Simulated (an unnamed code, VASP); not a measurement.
# AlN: VASP beside the unnamed code

Wanted: the spread between two codes on one cell, functional and k mesh. The cell is taken from a series of runs on this material, whose earlier steps may have relaxed, scaled, displaced or heated it; both programs get it as it stands.

Calculated with the unnamed code; plane waves, with VASP 6.6.1 beside it; r2SCAN.

## (1) Starting point

It takes space group P6_3mc (No. 186, hexagonal). Conventional cell: a = 3.113 Å, b = 3.113 Å, c = 4.981 Å, α = 90.00°, β = 90.00°, γ = 120.00°. Nearest to Al lie 4 N at 1.89 Å. Nearest to N lie 4 Al at 1.89 Å. Farther neighbours and most contacts between anions are not listed.

Structure file:

```xyz
4
Lattice="3.1130 0.0000 0.0000 -1.5565 2.6959 0.0000 0.0000 0.0000 4.9810" Properties=species:S:1:pos:R:3 pbc="T T T"
Al    1.5565    0.8986    2.4905
Al    0.0000    1.7973    0.0000
N     1.5565    0.8986    4.3833
N     0.0000    1.7973    1.8928
```

## (2) VASP: single point, r2SCAN

With cell and atoms fixed, the geometry can't cause a difference; cores, projectors, grids and the points listed under the comparison can.

Lines of VASP's logs that name or quote its potential files are left out.

INCAR

```
SYSTEM = AlN
PREC = Accurate
ENCUT = 580
EDIFF = 1E-06
NELM = 120
ISMEAR = 0
SIGMA = 0.01
LREAL = .FALSE.
ALGO = Normal
METAGGA = R2SCAN
LASPH = .TRUE.
NBANDS = 14
LORBIT = 11
LWAVE = .FALSE.
LCHARG = .FALSE.
ISIF = 2
GGA_COMPAT = .FALSE.
EFERMI = MIDGAP
LMIXTAU = .TRUE.
```

POSCAR

```
AlN
1.0
    3.1130000000      0.0000000000      0.0000000000
   -1.5565000000      2.6959370820      0.0000000000
    0.0000000000      0.0000000000      4.9810000000
Al N
2 2
Direct
    0.6666666666      0.3333333332      0.5000000000
    0.3333333332      0.6666666666      0.0000000000
    0.6666666666      0.3333333332      0.8800000000
    0.3333333332      0.6666666666      0.3800000000
```

KPOINTS

```
Automatic mesh
0
Gamma
8 8 5
0 0 0
```

Potentials, in the order of the species: Al and N (PBE family, release 64).

Run with:

```
mpirun -np 1 vasp_std
```

Numbers of over 12 decimals in the logs are rounded to 6 here.

Log:

```text
[banner, memory and clock lines left out]
running    1 mpi-ranks, on    1 nodes
 distrk:  each k-point on    1 cores,    1 groups
 distr:  one band on    1 cores,    1 groups

 POSCAR found type information on POSCAR AlN
 POSCAR found :  2 types and       4 ions
|                                                                             |
|               ----> ADVICE to this user running VASP <----                  |
|                                                                             |
|     You enforced a specific xc type in the INCAR file but a different       |
|     [... a line on the potential file left out ...]
|     I HOPE YOU KNOW WHAT YOU ARE DOING!                                     |
|                                                                             |

 LDA part: xc-table for (None), standard interpolation
 POSCAR, INCAR and KPOINTS ok, starting setup
 FFT: planning ... GRIDC
 FFT: planning ... GRID_SOFT
 FFT: planning ... GRID
 WAVECAR not read
 entering main loop
       N       E                     dE             d eps       ncg     rms          rms(c)
DAV:   1     0.407719861474E+02    0.40772E+02   -0.80889E+03   840   0.115E+03
DAV:   2    -0.425873893879E+02   -0.83359E+02   -0.75854E+02  1096   0.227E+02
DAV:   3    -0.470761682366E+02   -0.44888E+01   -0.44715E+01  1146   0.576E+01
DAV:   4    -0.471091845323E+02   -0.33016E-01   -0.33013E-01   948   0.535E+00
DAV:   5    -0.471096271661E+02   -0.44263E-03   -0.44261E-03  1164   0.624E-01    0.125E+01
DAV:   6    -0.389992900041E+02    0.81103E+01   -0.11592E+01  1038   0.256E+01    0.560E+00
DAV:   7    -0.379168983852E+02    0.10824E+01   -0.96584E-01   912   0.861E+00    0.313E+00
DAV:   8    -0.401332659392E+02   -0.22164E+01   -0.10811E+00  1074   0.976E+00    0.224E+00
DAV:   9    -0.382451719261E+02    0.18881E+01   -0.78168E-01   846   0.922E+00    0.540E-01
DAV:  10    -0.382265486010E+02    0.18623E-01   -0.71463E-02   960   0.292E+00    0.523E-01
DAV:  11    -0.383167016484E+02   -0.90153E-01   -0.17545E-02   882   0.123E+00    0.406E-01
DAV:  12    -0.384290751302E+02   -0.11237E+00   -0.25404E-02   840   0.177E+00    0.249E-01
DAV:  13    -0.384512833262E+02   -0.22208E-01   -0.13671E-02   906   0.110E+00    0.863E-02
DAV:  14    -0.384522307128E+02   -0.94739E-03   -0.14568E-03   966   0.451E-01    0.819E-02
DAV:  15    -0.384539626322E+02   -0.17319E-02   -0.75679E-04   960   0.332E-01    0.628E-02
DAV:  16    -0.384540655992E+02   -0.10297E-03   -0.76121E-05  1020   0.119E-01    0.359E-02
DAV:  17    -0.384540703162E+02   -0.47170E-05   -0.18453E-05  1098   0.386E-02    0.128E-02
DAV:  18    -0.384540820099E+02   -0.11694E-04   -0.36562E-06   930   0.245E-02    0.761E-03
DAV:  19    -0.384540807132E+02    0.12968E-05   -0.35678E-06  1062   0.225E-02    0.582E-03
DAV:  20    -0.384540841899E+02   -0.34767E-05   -0.11188E-06   666   0.139E-02    0.171E-03
DAV:  21    -0.384540837995E+02    0.39043E-06   -0.20322E-07   498   0.397E-03
   1 F= -.38454084E+02 E0= -.38454084E+02  d E =0.000000E+00
```

From OUTCAR (step 2):

```text
ion  position               nearest neighbor table
   1  0.667  0.333  0.500-   3 1.89   4 1.89   4 1.89   4 1.89   2 3.07   2 3.07   2 3.07   2 3.07
                             2 3.07   2 3.07
   2  0.333  0.667  0.000-   4 1.89   3 1.89   3 1.89   3 1.89   1 3.07   1 3.07   1 3.07   1 3.07
                             1 3.07   1 3.07
   3  0.667  0.333  0.880-   1 1.89   2 1.89   2 1.89   2 1.89
   4  0.333  0.667  0.380-   2 1.89   1 1.89   1 1.89   1 1.89

  LATTYP: Found a hexagonal cell.
 ALAT       =     3.1130000000
 C/A-ratio  =     1.6000642467

 Subroutine GETGRP returns: Found 12 space group operations
 (whereof  6 operations were pure point group operations)

The static configuration has the point symmetry C_3v.
 The point group associated with its full space group is C_6v.

 Found     30 irreducible k-points:

   k-points           NKPTS =     30   k-points in BZ     NKDIM =     30   number of bands    NBANDS=     14

   dimension x,y,z NGX =    24 NGY =   24 NGZ =   40
   dimension x,y,z NGXF=    48 NGYF=   48 NGZF=   80

   ENCUT  =  580.0 eV  42.63 Ry    6.53 a.u.   6.11  6.11  9.78*2*pi/ulx,y,z

   NELECT =      16.0000    total number of electrons

 k-points in reciprocal lattice and weights: Automatic mesh
   0.00000000  0.00000000  0.00000000       0.003
   0.12500000  0.00000000  0.00000000       0.019
   0.25000000  0.00000000  0.00000000       0.019
   0.37500000  0.00000000  0.00000000       0.019
   0.50000000  0.00000000  0.00000000       0.009
   0.12500000  0.12500000  0.00000000       0.019
   0.25000000  0.12500000  0.00000000       0.038
   0.37500000  0.12500000  0.00000000       0.038
   0.25000000  0.25000000  0.00000000       0.019
[...]
0.25000000  0.25000000  0.40000000       0.038
   0.37500000  0.25000000  0.40000000       0.038

 average (electrostatic) potential at core
       1 -74.5826       2 -74.5826       3 -62.7797       4 -62.7797

 E-fermi :   8.3025

 k-point     1 :       0.0000    0.0000    0.0000
  band No.  band energies     occupation
    ...
      4       4.9983      2.00000
      5       4.9983      2.00000
      6       5.6618      2.00000
      7       5.6618      2.00000
      8       5.8531      2.00000
      9      10.7520      0.00000
     10      13.3519      0.00000
     11      17.4358      0.00000
     12      17.8729      0.00000
     13      17.8729      0.00000
    ...

 k-point     2 :       0.1250    0.0000    0.0000
  band No.  band energies     occupation
    ...
      4       4.1334      2.00000
      5       4.7513      2.00000
      6       4.8470      2.00000
      7       5.6247      2.00000
      8       5.7614      2.00000
      9      11.5888      0.00000
     10      14.0988      0.00000
     11      16.4969      0.00000
     12      16.8053      0.00000
     13      18.4698      0.00000
    ...

 k-point     3 :       0.2500    0.0000    0.0000
  band No.  band energies     occupation
    ...
      4       2.3989      2.00000
      5       3.4006      2.00000
      6       4.2775      2.00000
      7       5.4129      2.00000
      8       5.4591      2.00000
      9      12.7835      0.00000
     10      14.2471      0.00000
     11      14.7311      0.00000
     12      16.8458      0.00000
     13      18.3623      0.00000
    ...

  Total       -0.4820405     -0.4820405     -0.0078987      0.0000000      0.0000000      0.0000000
  in kB      -18.4751795    -18.4751795     -0.3027348      0.0000000      0.0000000      0.0000000
  external PRESSURE =     -12.4176979 kB  Pullay stress =       0.0000000 kB

  energy-cutoff  :      580.00
  volume of cell :       41.80
      direct lattice vectors                 reciprocal lattice vectors
     3.113000000  0.000000000  0.000000000     0.321233537  0.185464269  0.000000000
    -1.556500000  2.695937082  0.000000000     0.000000000  0.370928538  0.000000000
     0.000000000  0.000000000  4.981000000     0.000000000  0.000000000  0.200762899

 POSITION                                       TOTAL-FORCE (eV/Angst)
 -----------------------------------------------------------------------------------
      1.55650      0.89865      2.49050         0.000000     -0.000000     -0.125182
     -0.00000      1.79729      0.00000        -0.000000     -0.000000     -0.125182
      1.55650      0.89865      4.38328         0.000000      0.000000      0.125182
     -0.00000      1.79729      1.89278        -0.000000     -0.000000      0.125182
 -----------------------------------------------------------------------------------
    total drift:                                0.000000      0.000000     -0.022695

  FREE ENERGIE OF THE ION-ELECTRON SYSTEM (eV)
  ---------------------------------------------------
  free  energy   TOTEN  =       -38.4540837995 eV

  energy  without entropy=      -38.4540837995  energy(sigma->0) =      -38.45408380

 total charge
# of ion       s       p       d       tot
------------------------------------------
    1        0.367   0.447   0.000   0.814
    2        0.367   0.447   0.000   0.814
    3        1.228   2.671   0.000   3.899
    4        1.228   2.671   0.000   3.899
--------------------------------------------------
tot          3.189   6.236   0.000   9.425

[... 3 further parts left out ...]
```

The run ends at a pressure of -1.24 GPa, with forces up to 0.13 eV/Å.

## (3) the unnamed code: single point, r2SCAN

The unnamed code runs on its default PAW (the set named soft_2) files.

The same cell, functional and mesh now go to the unnamed code, which takes its cutoff from its data sets.

input.yaml

```yaml
crystal:
  lattice:
    - [3.113, 0.0, 0.0]
    - [-1.5565, 2.695937082, 0.0]
    - [0.0, 0.0, 4.981]
  atoms:
    - { symbol: Al, position: [0.6666666667, 0.3333333333, 0.5] }
    - { symbol: Al, position: [0.3333333333, 0.6666666667, 0.0] }
    - { symbol: "N", position: [0.6666666667, 0.3333333333, 0.88] }
    - { symbol: "N", position: [0.3333333333, 0.6666666667, 0.38] }
kpoints:
  mp_grid: { grid: [8, 8, 5] }
scf:
  occupations: { method: fixed }
hamiltonian:
  xc: r2scan
  pseudopotentials: { kind: paw }
output:
  optics:
    e_range: [0, 20]
    de: 0.05
    sigma: 0.1
    nscf_kmesh: { grid: [9, 9, 5] }
    bands: { spectra_wanted_up_to: 20 }
```

Run with:

```
dft run input.yaml --threads 4 --pin off --max-ram 8192MiB --backend cpu --events-out ev --progress --plain --runs-dir out
```

Log:

```text
Engine: dft, x86_64-unknown-linux-gnu
Pseudopotentials: kind: paw
Pseudopotential: Al, paw, valence charge 3, recommended cutoff 500 eV (meta_gga), Al.paw
Pseudopotential: N, paw, valence charge 5, recommended cutoff 500 eV (meta_gga), N.paw
Functional definition: r2SCAN
  parameter k0 = 0.174
  parameter k1 = 0.065
  parameter a1 = 4.9479
  exchange = r2scan_x(k0 = k0, k1 = k1, a1 = a1)
  correlation = r2scan_c
Crystal: 4 atoms, lattice volume = 41.803 Å³
Basis set: ecut = 500 eV, 1087 PW (Γ), exchange–correlation on 96×96×160 points (64 copies of the dense FFT grid, shifted against one another)
Bands: 12, of which v1, the nominal top of the filled ones, is band 8 counted from 1 (7 counted from 0)
Symmetry: 12 space group operations
Space group: P63mc (ITA 186), of the structure as read, at distance tolerance 3.5e-5 Å
k-points: 30 of 320 (time reversal used)
Non-local potential: Al, projectors of the file, l = 0: 2, l = 1: 2, l = 2: 1
Non-local potential: N, projectors of the file, l = 0: 2, l = 1: 2, l = 2: 1
PAW form: soft (Blöchl's): semilocal exchange-correlation on the pseudo side does not see the compensation charge
PAW frozen core: Al, regenerated for the run's functional (the file was generated under x = pbe(κ = 0.804, μ = 0.219515), c = pbe(β = 0.066725))
PAW frozen core: N, regenerated for the run's functional (the file was generated under x = pbe(κ = 0.804, μ = 0.219515), c = pbe(β = 0.066725))
PAW one-centre angular grid: Al, 302 points (default); XC on 160 Gauss nodes
PAW one-centre angular grid: N, 302 points (default); XC on 160 Gauss nodes
Initial density: superposition of atomic densities (neutral atoms: chi_scale 0, normalization atom), corrected by the library's trained network
Initial wavefunctions: pseudopotential atomic-orbital guess
Functional: x = r2scan, c = r2scan; τ floored in thin density (d = 2e-4 eV/Å³)
SCF iter   1: F=—  HF=-1856.827245 eV  |F-HF|=—  |Δ(HF+E_count)|=         —  Δρ=6.56e-3  dr2=1.77e-2  dr2_τ=3.10e-1  ethr=1.77e-3  ⟨swp⟩=5.1  Hψ=2007  notcnv=0  defer=58
preconditioner: auto → none  [insulator: Δε(μ)=4.763 eV  Ē_g=14.194 eV  n_scr=2 (ndim 8)  ℏωp=23.0 eV  f_vac=0.000  ε∞_Penn≈3.6]
SCF iter   2: F=—  HF=-1856.968924 eV  |F-HF|=—  |Δ(HF+E_count)|=   1.42e-1  Δρ=4.50e-3  dr2=3.82e-3  dr2_τ=2.97e-4  ethr=1.11e-4  ⟨swp⟩=2.9  Hψ=947  notcnv=0  defer=60
SCF iter   3: F=—  HF=-1856.968595 eV  |F-HF|=—  |Δ(HF+E_count)|=   3.29e-4  Δρ=6.90e-4  dr2=1.48e-4  dr2_τ=6.17e-5  ethr=2.39e-5  ⟨swp⟩=2.0  Hψ=420  notcnv=0  defer=60
SCF iter   4: F=—  HF=-1856.968581 eV  |F-HF|=—  |Δ(HF+E_count)|=   1.40e-5  Δρ=1.93e-4  dr2=1.64e-5  dr2_τ=9.55e-7  ethr=9.23e-7  ⟨swp⟩=2.0  Hψ=568  notcnv=0  defer=59
SCF iter   5: F=—  HF=-1856.968577 eV  |F-HF|=—  |Δ(HF+E_count)|=   4.02e-6  Δρ=4.35e-5  dr2=9.28e-7  dr2_τ=9.87e-8  ethr=1.03e-7  ⟨swp⟩=2.0  Hψ=582  notcnv=0  defer=5
SCF iter   6: F=—  HF=-1856.968577 eV  |F-HF|=—  |Δ(HF+E_count)|=   4.24e-7  Δρ=2.02e-5  dr2=2.03e-7  dr2_τ=3.94e-9  ethr=5.80e-9  ⟨swp⟩=2.0  Hψ=588  notcnv=0  defer=1
SCF iter   7: F=—  HF=-1856.968577 eV  |F-HF|=—  |Δ(HF+E_count)|=   1.82e-8  Δρ=5.62e-6  dr2=1.56e-8  dr2_τ=3.59e-10  ethr=1.27e-9  ⟨swp⟩=2.0  Hψ=582  notcnv=0  defer=1
SCF iter   8: F=—  HF=-1856.968577 eV  |F-HF|=—  |Δ(HF+E_count)|=   2.12e-9  Δρ=8.04e-7  dr2=3.16e-10  dr2_τ=7.36e-12  ethr=9.76e-11  ⟨swp⟩=2.3  Hψ=539  notcnv=0  defer=1
SCF iter   9: F=-1856.968577 eV  HF=-1856.968577 eV  |F-HF|=3.64e-12  |Δ(HF+E_count)|=  5.57e-11  Δρ=8.49e-8  dr2=3.52e-12  dr2_τ=1.20e-13  ethr=1.00e-12  ⟨swp⟩=3.2  Hψ=1758  notcnv=0
SCF 1 converged in 9 iterations: F = -1856.968577 eV  dr2 = 3.52e-12
  greatest PAW one-centre occupation: 0.794 electrons in one spin orbital (limit 2), on the N atom at site 3 (counted from 0), in its partial waves of l = 0
NSCF: frozen V_eff on 36 k-points
NSCF: frozen V_eff on 1 k-points
[...]
output.optics: what the bands over the 30 summed would add to eps1, eps2 and the energy-loss function is held between a lower and an upper bound (8 Lanczos steps). eps1, eps2 and their loss function (loss_summed_bands) are given on every row as the summed bands alone make them. Along an axis, on a row where the two bounds hold the loss function to about 1 % of the greater of itself and 0.5 % of |1/eps|, its cell (loss_completed) is given, with the completed eps1 and eps2 that it is formed of (a cell that is left empty reads nan in the table and null in the record). The two bounds hold it so along every axis on all 401 rows up to 20.000 eV. [rest of the remark cut]
SCF converged after 9 iterations
Free energy (F): -1856.968577 eV
Harris-Foulkes:  -1856.968577 eV  (|F-HF|=3.64e-12)
Internal energy: -1856.968577 eV  (E = F + TS)
E sigma→0 (E₀):  -1856.968577 eV
Fermi energy:    6.859082 eV
--- Per-component energies (eV) ---
  E_band       = 22.534119
  E_kinetic    = 320.960857
  E_local      = -449.548765  (includes V_loc(G=0)·N_el)
  E_nonlocal   = 108.434029
  E_hartree    = 157.601362
  E_xc         = -197.701512
  E_vxc        = -238.327163  (∫ρ·V_xc dr)
  E_paw        = -1204.871971  (= ΣΔE_a)
  E_vpaw       = -46.987879  (= ΣTr[D̂ρ^β])
  E_aug_tail   = 0.000038  (compensation charges beyond the density's cutoff)
  E_vtau       = 12.800319  (kinetic-family band-sum trace: ∫τ·v_τ [+ j·A + Jᵃ·Aᵃ] dr)
  E_ewald      = -591.663270
  E_core_change = -0.179345  (= ΣΔE_core)
  E_smearing   = -0.000000  (= −TS)
  E_closure    = -0.000000  (closes the sum)
  Σ components = -1856.968577   (vs F -1856.968577, Δ=0.00e0)
--- Band table (eV; the first three rows and the last of 30) ---
  k-point 0: bands = [... 4 lower, 6.0030, 6.6686, 6.6686, 6.8591, 11.7184, 14.3456, 18.4287, 18.8876]
  k-point 1: bands = [... 4 lower, 6.0633, 6.0633, 6.6017, 6.6017, 12.3889, 14.4229, 18.1830, 18.8412]
  k-point 2: bands = [... 4 lower, 6.2243, 6.2243, 6.4299, 6.4299, 13.5730, 14.3476, 17.9645, 18.6081]
  k-point 29: bands = [... 4 lower, 3.0859, 3.6837, 5.7786, 6.0292, 14.0441, 14.9043, 16.0468, 16.3489]
```

Run time: 14 s. Hardware: 4 threads of Intel Xeon Platinum 8375C at 2.90GHz (Ice Lake), shared host; peak memory 0.94 GiB.

Reading the cycles: dr2 is the Hartree energy of the density residual (eV), the measure of convergence; HF is the Harris–Foulkes estimate of the energy, which meets the free energy F at convergence.

## (4) Side by side

Known differences besides the potentials themselves: VASP keeps PBE cores, the unnamed code makes them for the functional; fixed occupations in the unnamed code, narrow Gaussian smearing in VASP; the cutoff is 500 eV in the unnamed code and 580 eV in VASP. Total energies have different zeros and are not compared.

Compared:

```
              quantity  unnamed  VASP  difference
gap on the k mesh (eV)   4.859  4.899      -0.040
```

A gap on the mesh is an upper bound, since the band edges may lie between its points.

## (5) Outcome

* difference in gap on the k mesh (single point, r2SCAN): -0.040 eV

**Reading.** The difference in gap on the k mesh is -0.040 eV (single point, r2SCAN), within the 0.08 eV picked in this series as the mark of a large difference. How closely two codes agree says nothing of how well the functional describes the real material.

[Lines on the potential files, build, host, timing and source positions are cut from VASP's logs without a mark.]

[Logs are printed without paths, hosts, clocks, repeated set-up lines and the standing remarks that a program may print on its own settings, such as how far it seeks lower states.]

[Hosts, paths, dates, database ids (printed as entryN), source tags and the programs' standing remarks are cut or masked in the printed files.]

[VASP runs that did not converge can be left out without a line of their own.]
